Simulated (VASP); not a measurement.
# PdPt in VASP: further runs

One slab, PdPt, is run at these levels: PBE+U; tasks: single point.

All numbers are computed with VASP 6.6.1; they aren't measurements. Logs are shortened: lines on timing, memory, paths and dates and some standing lists are left out, and cuts for length are marked.

## Step 1: The slab as given

The cell holds a slab with vacuum, 6 atoms: a = 2.767 Å, b = 2.767 Å, c = 26.401 Å, α = 90.00°, β = 90.00°, γ = 120.00°.

## Step 2: Single point, PBE+U

Input file INCAR:

```
  ALGO = Normal
  DIPOL = 0.5 0.5 0.500
  EDIFF = 1E-6
  ENCUT = 520
  GGA = PE
  IDIPOL = 3
  ISIF = 2
  ISMEAR = -1
  LASPH = True
  LCHARG = False
  LDAU = True
  LDAUJ = 0 0
  LDAUL = 2 2
  LDAUPRINT = 1
  LDAUTYPE = 2
  LDAUU = 5 5
  LDIPOL = True
  LMAXMIX = 4
  LREAL = False
  LWAVE = False
  NBANDS = 39
  NELM = 80
  PREC = Accurate
  SIGMA = 0.05
```

Input file KPOINTS:

```
k-points
0
Gamma
  8 8 1
```

Input file POSCAR:

```
PdPt
1.0
    2.7668025956      0.0000000000      0.0000000000
   -1.3834012978      2.3961213350      0.0000000000
    0.0000000000      0.0000000000     26.4009171702
Pt Pd
3 3
Direct
    0.3333333333      0.6666666667      0.2840810397
    0.0000000000      0.0000000000      0.4568162079
    0.6666666666      0.3333333333      0.6295513762
    0.6666666667      0.3333333333      0.3704486238
    0.3333333333      0.6666666667      0.5431837921
    0.0000000000      0.0000000000      0.7159189603
```

Potentials or basis: VASP PAW PBE potentials, release 64 (Pt, Pd).

On the command line:

```sh
$ cat potpaw_PBE.64/Pt/POTCAR potpaw_PBE.64/Pd/POTCAR > POTCAR
$ mpirun -np 1 vasp_std > vasp.out
```

OUTCAR:

```text
EDIFF = 1E-6
   ENCUT = 520
   GGA = PE
   ISIF = 2
   ISMEAR = -1
   LASPH = True
   LREAL = False
   NELM = 80
   PREC = Accurate

 ion  position               nearest neighbor table
   1  0.333  0.667  0.284-   4 2.78   4 2.78   4 2.78
   2  0.000  0.000  0.457-   4 2.78   4 2.78   4 2.78   5 2.78   5 2.78   5 2.78
   3  0.667  0.333  0.630-   5 2.78   6 2.78   6 2.78   5 2.78   5 2.78   6 2.78
   4  0.667  0.333  0.370-   1 2.78   2 2.78   1 2.78   2 2.78   2 2.78   1 2.78
   5  0.333  0.667  0.543-   3 2.78   3 2.78   3 2.78   2 2.78   2 2.78   2 2.78
   6  0.000  0.000  0.716-   3 2.78   3 2.78   3 2.78

  LATTYP: Found a hexagonal cell.
 ALAT       =     2.7668025956
 C/A-ratio  =     9.5420313730

  Lattice vectors:

 A1 = (   2.7668025956,   0.0000000000,   0.0000000000)
 A2 = (  -1.3834012978,   2.3961213350,   0.0000000000)
 A3 = (   0.0000000000,   0.0000000000,  26.4009171702)

Analysis of symmetry for initial positions (statically):
=====================================================================
 Subroutine PRICEL returns:
 Original cell was already a primitive cell.

 Routine SETGRP: Setting up the symmetry group for a
 hexagonal supercell.

 Subroutine GETGRP returns: Found  6 space group operations
 (whereof  6 operations were pure point group operations)
 out of a pool of 24 trial point group operations.

The static configuration has the point symmetry C_3v.

Analysis of symmetry for dynamics (positions and initial velocities):
=====================================================================
 Subroutine PRICEL returns:
 Original cell was already a primitive cell.

 Routine SETGRP: Setting up the symmetry group for a
 hexagonal supercell.

 Subroutine GETGRP returns: Found  6 space group operations
 (whereof  6 operations were pure point group operations)
 out of a pool of 24 trial point group operations.

The dynamic configuration has the point symmetry C_3v.

 Subroutine INISYM returns: Found  6 space group operations
[... 321 lines left out ...]
  o =  0.8731  v =  0.0000  0.2854 -0.0000 -0.0000 -0.9584  0.0000  0.0000  0.0000  0.0000  0.0000      0.0000  0.0000  0.0000  0.0000  0.0000  0.0000  0.0000  0.0000  0.0000  0.0000
  o =  0.8731  v =  0.0000  0.0000  0.0000  0.0000  0.0000  0.0000  0.2854 -0.0000 -0.0000 -0.9584      0.0000  0.0000  0.0000  0.0000  0.0000  0.0000  0.0000  0.0000  0.0000  0.0000
  o =  0.8731  v =  0.0000  0.0000  0.0000  0.0000  0.0000 -0.9584  0.0000  0.0000  0.2854 -0.0000      0.0000  0.0000  0.0000  0.0000  0.0000  0.0000  0.0000  0.0000  0.0000  0.0000
  o =  0.8731  v = -0.9584  0.0000  0.0000  0.2854 -0.0000  0.0000  0.0000  0.0000  0.0000  0.0000      0.0000  0.0000  0.0000  0.0000  0.0000  0.0000  0.0000  0.0000  0.0000  0.0000
  o =  0.9297  v =  0.0000  0.0000  1.0000 -0.0000 -0.0000  0.0000  0.0000  0.0000  0.0000  0.0000      0.0000  0.0000  0.0000  0.0000  0.0000  0.0000  0.0000  0.0000  0.0000  0.0000
  o =  0.9297  v =  0.0000  0.0000  0.0000  0.0000  0.0000  0.0000  0.0000  1.0000 -0.0000 -0.0000      0.0000  0.0000  0.0000  0.0000  0.0000  0.0000  0.0000  0.0000  0.0000  0.0000
  o =  0.9499  v =  0.0000  0.9584 -0.0000  0.0000  0.2854  0.0000  0.0000  0.0000  0.0000  0.0000      0.0000  0.0000  0.0000  0.0000  0.0000  0.0000  0.0000  0.0000  0.0000  0.0000
  o =  0.9499  v =  0.0000  0.0000  0.0000  0.0000  0.0000  0.0000  0.9584 -0.0000  0.0000  0.2854      0.0000  0.0000  0.0000  0.0000  0.0000  0.0000  0.0000  0.0000  0.0000  0.0000
  o =  0.9499  v = -0.2854  0.0000 -0.0000 -0.9584  0.0000  0.0000  0.0000  0.0000  0.0000  0.0000      0.0000  0.0000  0.0000  0.0000  0.0000  0.0000  0.0000  0.0000  0.0000  0.0000
  o =  0.9499  v =  0.0000  0.0000  0.0000  0.0000  0.0000 -0.2854  0.0000 -0.0000 -0.9584  0.0000      0.0000  0.0000  0.0000  0.0000  0.0000  0.0000  0.0000  0.0000  0.0000  0.0000

 number of electron      60.0000004 magnetization

 dipolmoment           0.000000      0.000000     -0.021677 electrons x Angstroem

 Free energy of the ion-electron system (eV)
  ---------------------------------------------------
  ext. energy  EPLUGINS =         0.00000000
  ---------------------------------------------------
  free energy    TOTEN  =       -14.56592458 eV

  energy without entropy =      -14.50781472  energy(sigma->0) =      -14.53686965

 E-fermi :   1.8502     XC(G=0):  -7.4332

 val. band max:        1.8371692885   @ k =   0.3750   0.2500   0.0000
 cond. band min:       1.9067950989   @ k =   0.3750   0.2500   0.0000
 fundamental gap:      0.0696258104
 Fermi energy:         1.8502072774

 k-point     1 :       0.0000    0.0000    0.0000
  band No.  band energies     occupation
      1      -5.4804      2.00000
      2      -5.0892      2.00000
      3      -4.7526      2.00000
      4      -3.5040      2.00000
      5      -3.1095      2.00000
      6      -2.7037      2.00000
[... 409 lines left out ...]
     38      10.0578      0.00000
     39      10.8012      0.00000

------------------------ aborting loop because EDIFF is reached ----------------------------------------

 vacuum level on the upper side and lower side of the slab       (xc-potential included)        -0.477         0.090

  FORCE on cell =-STRESS in cart. coord.  units (eV):
  Direction    XX          YY          ZZ          XY          YZ          ZX
  --------------------------------------------------------------------------------------
  -------------------------------------------------------------------------------------
  Total       -7.5660163     -7.5660163     -3.2584528     -0.0000000      0.0000000      0.0000000
  in kB      -69.2583049    -69.2583049    -29.8274430     -0.0000000      0.0000000      0.0000000
  external PRESSURE =     -56.1146842 kB  Pullay stress =       0.0000000 kB

 VOLUME and BASIS-vectors are now :
 -----------------------------------------------------------------------------
  energy-cutoff  :      520.00
  volume of cell :      175.03
      direct lattice vectors                 reciprocal lattice vectors
     2.766802596  0.000000000  0.000000000     0.361428026  0.208670568  0.000000000
    -1.383401298  2.396121335  0.000000000     0.000000000  0.417341136  0.000000000
     0.000000000  0.000000000 26.400917170     0.000000000  0.000000000  0.037877472

 POSITION                                       TOTAL-FORCE (eV/Angst)
 -----------------------------------------------------------------------------------
     -0.00000      1.59741      7.50000         0.000000      0.000000      0.134788
      0.00000      0.00000     12.06037         0.000000     -0.000000      0.007015
      1.38340      0.79871     16.62073        -0.000000      0.000000     -0.153320
      1.38340      0.79871      9.78018        -0.000000      0.000000      0.199026
     -0.00000      1.59741     14.34055         0.000000     -0.000000      0.007809
      0.00000      0.00000     18.90092         0.000000     -0.000000     -0.195318
 -----------------------------------------------------------------------------------
    total drift:                                0.000000     -0.000000      0.000123

  FREE ENERGIE OF THE ION-ELECTRON SYSTEM (eV)
  ---------------------------------------------------
  free  energy   TOTEN  =       -14.5659245812 eV

  energy  without entropy=      -14.5078147172  energy(sigma->0) =      -14.53686965

 vacuum level on the upper side and lower side of the slab         7.027         7.606
```

OSZICAR:

```text
N       E                     dE             d eps       ncg     rms          rms(c)
DAV:   1     0.421304950423E+03    0.42130E+03   -0.29664E+04   780   0.139E+03
DAV:   2    -0.108114675176E+01   -0.42239E+03   -0.39831E+03   896   0.298E+02
DAV:   3    -0.155815622654E+02   -0.14500E+02   -0.13902E+02   910   0.574E+01
[... 30 lines left out ...]
DAV:  34    -0.145659141942E+02   -0.12081E-04   -0.70914E-06   495   0.156E-02    0.417E-03
DAV:  35    -0.145659166391E+02   -0.24449E-05   -0.88063E-07   523   0.701E-03    0.283E-03
DAV:  36    -0.145659212621E+02   -0.46230E-05   -0.63198E-07   495   0.572E-03    0.406E-03
DAV:  37    -0.145659238839E+02   -0.26218E-05   -0.20736E-07   488   0.329E-03    0.365E-03
DAV:  38    -0.145659245812E+02   -0.69737E-06   -0.42474E-07   516   0.437E-03
   1 F= -.14565925E+02 E0= -.14536870E+02  d E =-.581099E-01
```

stdout:

```text
POSCAR found type information on POSCAR PtPd
 POSCAR found :  2 types and       6 ions
 scaLAPACK will be used
 LDA part: xc-table for (Slater+PW92), standard interpolation
 POSCAR, INCAR and KPOINTS ok, starting setup
 FFT: planning ... GRIDC
 FFT: planning ... GRID_SOFT
 FFT: planning ... GRID
 WAVECAR not read
 entering main loop
```

Run time: 2.1 min. Hardware: 1 thread of Intel Xeon Platinum 8488C (Sapphire Rapids), shared host; peak memory 0.35 GiB.

Results:

* Free energy: -14.5659 eV
* Largest force: 0.199 eV/Å
* Band gap on the k mesh: none (metal or under the smearing width)

Forces in eV/Å, atoms in the order of the input:
```
Pt   0.000  0.000  0.135
Pt   0.000  0.000  0.007
Pt   0.000  0.000 -0.153
Pd   0.000  0.000  0.199
Pd   0.000  0.000  0.008
Pd   0.000  0.000 -0.195
```

Eigenvalues of the final occupation matrices:
| site | spin | trace | eigenvalues |
| --- | --- | --- | --- |
| site 1 d | 1 | 4.26 | 0.76 0.76 0.88 0.92 0.92 |
| site 1 d | 2 | 4.26 | 0.76 0.76 0.88 0.92 0.92 |
| site 2 d | 1 | 4.25 | 0.80 0.81 0.81 0.91 0.91 |
| site 2 d | 2 | 4.25 | 0.80 0.81 0.81 0.91 0.91 |
| site 3 d | 1 | 4.25 | 0.77 0.82 0.82 0.92 0.92 |
| site 3 d | 2 | 4.25 | 0.77 0.82 0.82 0.92 0.92 |
| site 4 d | 1 | 4.55 | 0.86 0.90 0.90 0.94 0.94 |
| site 4 d | 2 | 4.55 | 0.86 0.90 0.90 0.94 0.94 |
| site 5 d | 1 | 4.55 | 0.88 0.88 0.91 0.95 0.95 |
| site 5 d | 2 | 4.55 | 0.88 0.88 0.91 0.95 0.95 |
| site 6 d | 1 | 4.58 | 0.87 0.87 0.93 0.95 0.95 |
| site 6 d | 2 | 4.58 | 0.87 0.87 0.93 0.95 0.95 |

Caveat: U without spin polarisation on a metal has little footing; the U is typed as a test and isn't derived for this compound. Spin-orbit coupling is left out, which matters for the levels of Pt.

## Step 3: Single point, PBE+U

INCAR, as its differences from that of step 2:

```diff
@@ -15,3 +15,3 @@
   LDAUTYPE = 2
-  LDAUU = 5 5
+  LDAUU = 6 6
   LDIPOL = True
```

KPOINTS is that of step 2.

POSCAR is that of step 2.

Potentials or basis: VASP PAW PBE potentials, release 64 (Pt, Pd).

On the command line:

```sh
$ cat potpaw_PBE.64/Pt/POTCAR potpaw_PBE.64/Pd/POTCAR > POTCAR
$ mpirun -np 1 vasp_std > vasp.out
```

OUTCAR:

```text
EDIFF = 1E-6
   ENCUT = 520
   GGA = PE
   ISIF = 2
   ISMEAR = -1
   LASPH = True
   LREAL = False
   NELM = 80
   PREC = Accurate

 ion  position               nearest neighbor table
   1  0.333  0.667  0.284-   4 2.78   4 2.78   4 2.78
   2  0.000  0.000  0.457-   4 2.78   4 2.78   4 2.78   5 2.78   5 2.78   5 2.78
   3  0.667  0.333  0.630-   5 2.78   6 2.78   6 2.78   5 2.78   5 2.78   6 2.78
   4  0.667  0.333  0.370-   1 2.78   2 2.78   1 2.78   2 2.78   2 2.78   1 2.78
   5  0.333  0.667  0.543-   3 2.78   3 2.78   3 2.78   2 2.78   2 2.78   2 2.78
   6  0.000  0.000  0.716-   3 2.78   3 2.78   3 2.78

  LATTYP: Found a hexagonal cell.
 ALAT       =     2.7668025956
 C/A-ratio  =     9.5420313730

  Lattice vectors:

 A1 = (   2.7668025956,   0.0000000000,   0.0000000000)
 A2 = (  -1.3834012978,   2.3961213350,   0.0000000000)
 A3 = (   0.0000000000,   0.0000000000,  26.4009171702)

Analysis of symmetry for initial positions (statically):
=====================================================================
 Subroutine PRICEL returns:
 Original cell was already a primitive cell.

 Routine SETGRP: Setting up the symmetry group for a
 hexagonal supercell.

 Subroutine GETGRP returns: Found  6 space group operations
 (whereof  6 operations were pure point group operations)
 out of a pool of 24 trial point group operations.

The static configuration has the point symmetry C_3v.

Analysis of symmetry for dynamics (positions and initial velocities):
=====================================================================
 Subroutine PRICEL returns:
 Original cell was already a primitive cell.

 Routine SETGRP: Setting up the symmetry group for a
 hexagonal supercell.

 Subroutine GETGRP returns: Found  6 space group operations
[... 334 lines left out ...]
  o =  0.9648  v =  0.0000  0.0000  0.0000  0.0000  0.0000  0.0000 -0.9550  0.0000  0.0000 -0.2967      0.0000  0.0000  0.0000  0.0000  0.0000  0.0000  0.0000  0.0000  0.0000  0.0000
  o =  0.9648  v = -0.2967 -0.0000 -0.0000 -0.9550  0.0000  0.0000  0.0000  0.0000  0.0000  0.0000      0.0000  0.0000  0.0000  0.0000  0.0000  0.0000  0.0000  0.0000  0.0000  0.0000
  o =  0.9648  v =  0.0000  0.0000  0.0000  0.0000  0.0000 -0.2967 -0.0000 -0.0000 -0.9550  0.0000      0.0000  0.0000  0.0000  0.0000  0.0000  0.0000  0.0000  0.0000  0.0000  0.0000

 number of electron      60.0000004 magnetization

 dipolmoment           0.000000      0.000000     -0.021982 electrons x Angstroem

 Free energy of the ion-electron system (eV)
  ---------------------------------------------------
  ext. energy  EPLUGINS =         0.00000000
  ---------------------------------------------------
  free energy    TOTEN  =       -11.70046667 eV

  energy without entropy =      -11.65457714  energy(sigma->0) =      -11.67752190

 E-fermi :   1.6296     XC(G=0):  -7.3807

 val. band max:        1.6090938902   @ k =   0.3750   0.2500   0.0000
 cond. band min:       1.6814331544   @ k =   0.5000  -0.0000   0.0000
 fundamental gap:      0.0723392642
 Fermi energy:         1.6295779082

 k-point     1 :       0.0000    0.0000    0.0000
  band No.  band energies     occupation
      1      -5.4129      2.00000
      2      -5.0602      2.00000
      3      -4.8134      2.00000
      4      -3.5760      2.00000
      5      -3.1561      2.00000
      6      -2.8166      2.00000
[... 409 lines left out ...]
     38      10.0728      0.00000
     39      10.8123      0.00000

------------------------ aborting loop because EDIFF is reached ----------------------------------------

 vacuum level on the upper side and lower side of the slab       (xc-potential included)        -0.299         0.288

  FORCE on cell =-STRESS in cart. coord.  units (eV):
  Direction    XX          YY          ZZ          XY          YZ          ZX
  --------------------------------------------------------------------------------------
  -------------------------------------------------------------------------------------
  Total       -9.0923053     -9.0923053     -4.2417544      0.0000000      0.0000000      0.0000000
  in kB      -83.2297514    -83.2297514    -38.8284549      0.0000000      0.0000000      0.0000000
  external PRESSURE =     -68.4293192 kB  Pullay stress =       0.0000000 kB

 VOLUME and BASIS-vectors are now :
 -----------------------------------------------------------------------------
  energy-cutoff  :      520.00
  volume of cell :      175.03
      direct lattice vectors                 reciprocal lattice vectors
     2.766802596  0.000000000  0.000000000     0.361428026  0.208670568  0.000000000
    -1.383401298  2.396121335  0.000000000     0.000000000  0.417341136  0.000000000
     0.000000000  0.000000000 26.400917170     0.000000000  0.000000000  0.037877472

 POSITION                                       TOTAL-FORCE (eV/Angst)
 -----------------------------------------------------------------------------------
     -0.00000      1.59741      7.50000        -0.000000      0.000000      0.211010
      0.00000      0.00000     12.06037        -0.000000      0.000000      0.015955
      1.38340      0.79871     16.62073         0.000000     -0.000000     -0.110185
      1.38340      0.79871      9.78018         0.000000     -0.000000      0.181005
     -0.00000      1.59741     14.34055         0.000000     -0.000000      0.025125
      0.00000      0.00000     18.90092         0.000000      0.000000     -0.322911
 -----------------------------------------------------------------------------------
    total drift:                                0.000000     -0.000000      0.000134

  FREE ENERGIE OF THE ION-ELECTRON SYSTEM (eV)
  ---------------------------------------------------
  free  energy   TOTEN  =       -11.7004666684 eV

  energy  without entropy=      -11.6545771398  energy(sigma->0) =      -11.67752190

 vacuum level on the upper side and lower side of the slab         7.028         7.628
```

stdout:

```text
POSCAR found type information on POSCAR PtPd
 POSCAR found :  2 types and       6 ions
 scaLAPACK will be used
 LDA part: xc-table for (Slater+PW92), standard interpolation
 POSCAR, INCAR and KPOINTS ok, starting setup
 FFT: planning ... GRIDC
 FFT: planning ... GRID_SOFT
 FFT: planning ... GRID
 WAVECAR not read
 entering main loop
```

It took 2.2 min on 1 thread of Intel Xeon Platinum 8488C (Sapphire Rapids), shared host; peak memory 0.35 GiB.

Results:

```yaml
Free_energy: -11.7005 eV
Largest_force: 0.323 eV/Å
Band_gap_on_the_k_mesh: none (metal or under the smearing width)
```

Forces on the atoms (eV/Å):
```
Pt   0.000  0.000  0.211
Pt   0.000  0.000  0.016
Pt   0.000  0.000 -0.110
Pd   0.000  0.000  0.181
Pd   0.000  0.000  0.025
Pd   0.000  0.000 -0.323
```

Eigenvalues of the final occupation matrices:
```csv
site,spin,trace,eigenvalues
site 1 d,1,4.32,0.77 0.77 0.90 0.94 0.94
site 1 d,2,4.32,0.77 0.77 0.90 0.94 0.94
site 2 d,1,4.32,0.80 0.83 0.83 0.93 0.93
site 2 d,2,4.32,0.80 0.83 0.83 0.93 0.93
site 3 d,1,4.31,0.76 0.84 0.84 0.93 0.93
site 3 d,2,4.31,0.76 0.84 0.84 0.93 0.93
site 4 d,1,4.63,0.87 0.92 0.92 0.96 0.96
site 4 d,2,4.63,0.87 0.92 0.92 0.96 0.96
site 5 d,1,4.64,0.90 0.90 0.92 0.96 0.96
site 5 d,2,4.64,0.90 0.90 0.92 0.96 0.96
site 6 d,1,4.66,0.89 0.89 0.95 0.96 0.96
site 6 d,2,4.66,0.89 0.89 0.95 0.96 0.96
```

Caveat: U without spin polarisation on a metal has little footing; the U is typed as a test and isn't derived for this compound. Spin-orbit coupling is left out, which matters for the levels of Pt.
